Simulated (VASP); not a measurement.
# Li2Mg (P-62m) in VASP: single point with PBEsol

Aim: the single point of Li2Mg with PBEsol.

Program: VASP 6.6.1. These are calculated values, not measurements. Logs are shortened: lines on timing, memory, paths and dates and some standing lists are left out, and cuts for length are marked.

## 1. The cell of the first run

The structure is hexagonal, space group P-62m (No. 189). The conventional cell has a = 5.296 Å, b = 5.296 Å, c = 5.063 Å, α = 90.00°, β = 90.00°, γ = 120.00°. Within 4.0 Å of Li (site symmetry m2m) lie 8 Li at 3.06 to 3.09 Å and 4 Mg at 3.09 Å. Li (site symmetry -62m) has 6 Mg at 3.06 Å and 6 Li at 3.09 Å within 4.0 Å. Mg (site symmetry -6) has 3 Mg at 3.06 Å and 9 Li at 3.06 to 3.09 Å within 4.0 Å.

## 2. Single point, PBEsol

File INCAR:

```
SYSTEM = Li2Mg
PREC = Accurate
ENCUT = 750
EDIFF = 1E-6
ISMEAR = 1
SIGMA = 0.1
LREAL = .FALSE.
LASPH = .TRUE.
NELM = 120
ALGO = Normal
ISIF = 2
LWAVE = .FALSE.
LCHARG = .FALSE.
GGA = PS
NBANDS = 17
GGA_COMPAT = .FALSE.
```

File KPOINTS:

```
regular mesh
0
G
  5 5 5
  0 0 0
```

File POSCAR:

```
Li2Mg
1.0
    5.2964820000      0.0000000000      0.0000000000
   -2.6482410000      4.5868879627      0.0000000000
    0.0000000000      0.0000000000      5.0626680000
Li Mg
4 2
Direct
    0.6668550000      0.0000000000      0.0000000000
    0.3331450000      0.3331450000      0.0000000000
    0.0000000000      0.6668550000      0.0000000000
    0.0000000000      0.0000000000      0.5000000000
    0.6666666667      0.3333333333      0.5000000000
    0.3333333333      0.6666666667      0.5000000000
```

Potentials or basis: VASP PAW PBE potentials, release 64 (Li_sv, Mg).

Run with:

```console
cat potpaw_PBE.64/Li_sv/POTCAR potpaw_PBE.64/Mg/POTCAR > POTCAR
mpirun -np 1 vasp_std > vasp.out
```

OUTCAR:

```text
SYSTEM = Li2Mg
   PREC = Accurate
   ENCUT = 750
   EDIFF = 1E-6
   ISMEAR = 1
   LREAL = .FALSE.
   LASPH = .TRUE.
   NELM = 120
   ISIF = 2
   GGA = PS

 ion  position               nearest neighbor table
   1  0.667  0.000  0.000-   5 3.09   5 3.09   6 3.09   6 3.09
   2  0.333  0.333  0.000-   5 3.09   5 3.09   6 3.09   6 3.09
   3  0.000  0.667  0.000-   6 3.09   6 3.09   5 3.09   5 3.09
   4  0.000  0.000  0.500-   5 3.06   6 3.06   5 3.06   6 3.06   5 3.06   6 3.06
   5  0.667  0.333  0.500-   6 3.06   4 3.06   6 3.06   4 3.06   4 3.06   6 3.06   1 3.09   1 3.09
                             3 3.09   3 3.09   2 3.09   2 3.09
   6  0.333  0.667  0.500-   4 3.06   5 3.06   5 3.06   4 3.06   4 3.06   5 3.06   3 3.09   3 3.09
                             1 3.09   1 3.09   2 3.09   2 3.09

  LATTYP: Found a hexagonal cell.
 ALAT       =     5.2964820000
 C/A-ratio  =     0.9558548486

  Lattice vectors:

 A1 = (   5.2964820000,   0.0000000000,   0.0000000000)
 A2 = (  -2.6482410000,   4.5868879627,   0.0000000000)
 A3 = (   0.0000000000,   0.0000000000,   5.0626680000)

Analysis of symmetry for initial positions (statically):
=====================================================================
 Subroutine PRICEL returns:
 Original cell was already a primitive cell.

 Routine SETGRP: Setting up the symmetry group for a
 hexagonal supercell.

 Subroutine GETGRP returns: Found 12 space group operations
 (whereof 12 operations were pure point group operations)
 out of a pool of 24 trial point group operations.

The static configuration has the point symmetry D_3h.

Analysis of symmetry for dynamics (positions and initial velocities):
=====================================================================
 Subroutine PRICEL returns:
 Original cell was already a primitive cell.

 Routine SETGRP: Setting up the symmetry group for a
 hexagonal supercell.

 Subroutine GETGRP returns: Found 12 space group operations
 (whereof 12 operations were pure point group operations)
 out of a pool of 24 trial point group operations.

The dynamic configuration has the point symmetry D_3h.

 Subroutine INISYM returns: Found 12 space group operations
 (whereof 12 operations are pure point group operations),
 and found     1 'primitive' translations
[... 92 lines left out ...]
   NELM   =    120;   NELMIN=  2; NELMDL= -5     # of ELM steps
   EDIFF  = 0.1E-05   stopping-criterion for ELM
   LREAL  =      F    real-space projection
   EDIFFG = 0.1E-04   stopping-criterion for IOM
   NSW    =      0    number of steps for IOM
   IBRION =     -1    ionic relax: 0-MD 1-quasi-New 2-CG
   NFREE  =      0    steps in history (QN), initial steepest desc. (CG)
   ISIF   =      2    stress and relaxation
   ISYM   =      2    0-nonsym 1-usesym 2-fastsym
   POTIM  = 0.5000    time-step for ionic-motion
   TEBEG  =    0.0;   TEEND  =   0.0 temperature during run
   PSTRESS=    0.0 pullay stress
   NELECT =      16.0000    total number of electrons
   NUPDOWN=      -1.0000    fix difference up-down
   EMIN   =  10.00;   EMAX   =-10.00  energy-range for DOS
   EFERMI =   0.00;   METHOD = LEGACY
   ISMEAR =     1;   SIGMA  =   0.10  broadening in eV -4-tet -1-fermi 0-gaus
   EFERMI_NEDOS =   21; number of points for ismear=-14 and -15
   IALGO  =     38    algorithm
   IMIX   =      4    mixing-type and parameters
     AMIX     =   0.40;   BMIX     =  1.00
     AMIX_MAG =   1.60;   BMIX_MAG =  1.00
  volume/ion in A,a.u.               =      20.50       138.33
  Fermi-wavevector in a.u.,A,eV,Ry     =   0.829507  1.567540  9.361911  0.688081
  Thomas-Fermi vector in A             =   1.942065
   LORBIT       =      0    0 simple, 1 ext, 2 COOP (PROOUT), +10 PAW based schemes
   GGA     = PS    functional components
   LHFCALC =     F    Hartree Fock is set to
   AEXX    =    0.0000 exact exchange contribution
   IVDW    =     0    specifies the selected vdW correction
   LEPSILON=     F    determine dielectric tensor
   LRPA    =     F    only Hartree local field effects (RPA)
 non-spin polarized calculation
 Methfessel and Paxton  Order N= 1 SIGMA  =   0.10
  energy-cutoff  :      750.00
  volume of cell :      122.99
 maximum number of plane-waves:      5801
 NGX is ok and might be reduce to    48
   NGX = 23   NGY = 23   NGZ = 23

 number of electron      15.9999990 magnetization

 Free energy of the ion-electron system (eV)
  ---------------------------------------------------
  ext. energy  EPLUGINS =         0.00000000
  ---------------------------------------------------
  free energy    TOTEN  =       -11.46424554 eV

  energy without entropy =      -11.46498310  energy(sigma->0) =      -11.46449140

 E-fermi :   1.3978     XC(G=0):  -7.6715

 val. band max:        1.3827416634   @ k =   0.2000   0.2000   0.4000
 cond. band min:       1.4531695307   @ k =   0.4000   0.0000   0.0000
 fundamental gap:      0.0704278673
 Fermi energy:         1.3978242745

 k-point     1 :       0.0000    0.0000    0.0000
  band No.  band energies     occupation
      1     -44.4363      2.00000
      2     -44.4214      2.00000
      3     -44.4214      2.00000
      4     -44.3766      2.00000
      5      -3.7402      2.00000
      6       0.6991      2.00000
[... 277 lines left out ...]
      4     -44.3770      2.00000
      5      -1.7696      2.00000
      6      -1.1807      2.00000
[... 9 lines left out ...]
     16       7.5089      0.00000
     17       8.7610      0.00000

------------------------ aborting loop because EDIFF is reached ----------------------------------------

  FORCE on cell =-STRESS in cart. coord.  units (eV):
  Direction    XX          YY          ZZ          XY          YZ          ZX
  --------------------------------------------------------------------------------------
  -------------------------------------------------------------------------------------
  Total       -0.0331459     -0.0331459     -0.4183342      0.0000000      0.0000000      0.0000000
  in kB       -0.4317732     -0.4317732     -5.4494017      0.0000000      0.0000000      0.0000000
  external PRESSURE =      -2.1043161 kB  Pullay stress =       0.0000000 kB

 VOLUME and BASIS-vectors are now :
 -----------------------------------------------------------------------------
  energy-cutoff  :      750.00
  volume of cell :      122.99
      direct lattice vectors                 reciprocal lattice vectors
     5.296482000  0.000000000  0.000000000     0.188804569  0.109006369  0.000000000
    -2.648241000  4.586887963  0.000000000     0.000000000  0.218012737  0.000000000
     0.000000000  0.000000000  5.062668000     0.000000000  0.000000000  0.197524309

 POSITION                                       TOTAL-FORCE (eV/Angst)
 -----------------------------------------------------------------------------------
      3.53199      0.00000      0.00000        -0.038644     -0.000000      0.000000
      0.88225      1.52810      0.00000         0.019322      0.033467      0.000000
     -1.76599      3.05879      0.00000         0.019322     -0.033467      0.000000
      0.00000      0.00000      2.53133         0.000000     -0.000000      0.000000
      2.64824      1.52896      2.53133         0.000000      0.000000      0.000000
     -0.00000      3.05793      2.53133         0.000000      0.000000      0.000000
 -----------------------------------------------------------------------------------
    total drift:                                0.000000      0.000000     -0.000000

  FREE ENERGIE OF THE ION-ELECTRON SYSTEM (eV)
  ---------------------------------------------------
  free  energy   TOTEN  =       -11.4642455432 eV

  energy  without entropy=      -11.4649830986  energy(sigma->0) =      -11.46449140
```

OSZICAR:

```text
N       E                     dE             d eps       ncg     rms          rms(c)
DAV:   1     0.653069323526E+02    0.65307E+02   -0.78144E+03   510   0.110E+03
DAV:   2     0.320440979720E+01   -0.62103E+02   -0.59191E+02   565   0.244E+02
DAV:   3    -0.109834160460E+02   -0.14188E+02   -0.13994E+02   955   0.498E+01
DAV:   4    -0.115896742417E+02   -0.60626E+00   -0.60544E+00   737   0.190E+01
DAV:   5    -0.116292384734E+02   -0.39564E-01   -0.39560E-01   841   0.290E+00    0.152E+00
DAV:   6    -0.115050896510E+02    0.12415E+00   -0.94780E-02   633   0.116E+00    0.897E-01
DAV:   7    -0.114683663787E+02    0.36723E-01   -0.43941E-02   663   0.696E-01    0.326E-01
DAV:   8    -0.114643105749E+02    0.40558E-02   -0.42667E-03   649   0.381E-01    0.417E-02
DAV:   9    -0.114642472403E+02    0.63335E-04   -0.48876E-04   803   0.146E-01    0.187E-02
DAV:  10    -0.114642466728E+02    0.56750E-06   -0.18024E-05   706   0.284E-02    0.102E-02
DAV:  11    -0.114642454746E+02    0.11982E-05   -0.21799E-06   602   0.131E-02    0.698E-04
DAV:  12    -0.114642455432E+02   -0.68627E-07   -0.61000E-07   336   0.542E-03
   1 F= -.11464246E+02 E0= -.11464491E+02  d E =0.737555E-03
```

stdout:

```text
POSCAR found type information on POSCAR LiMg
 POSCAR found :  2 types and       6 ions
 scaLAPACK will be used
 -----------------------------------------------------------------------------
|                                                                             |
|                                                                             |
|     You enforced a specific xc type in the INCAR file but a different       |
|     I HOPE YOU KNOW WHAT YOU ARE DOING!                                     |
|                                                                             |
 -----------------------------------------------------------------------------

 LDA part: xc-table for (Slater+PW92), standard interpolation
 POSCAR, INCAR and KPOINTS ok, starting setup
 FFT: planning ... GRIDC
 FFT: planning ... GRID_SOFT
 FFT: planning ... GRID
 WAVECAR not read
 entering main loop
```

Wall time 39 s (1 thread of Intel Xeon (Emerald Rapids), shared host); peak memory 0.32 GiB.

Results:

- Free energy: -11.4642 eV
- Pressure: -0.2 GPa
- Largest force: 0.039 eV/Å
- Band gap on the k mesh: zero (bands 8 and 9 overlap by 2.23 eV)

Forces in eV/Å, atoms in the order of the input:
```
Li  -0.039  0.000  0.000
Li   0.019  0.033  0.000
Li   0.019 -0.033  0.000
Li   0.000  0.000  0.000
Mg   0.000  0.000  0.000
Mg   0.000  0.000  0.000
```

Caveat: the PAW data sets were made with another functional, which shifts forces and pressure a little.

The gap in the log of VASP goes by the Fermi energy; the results here count the filled bands.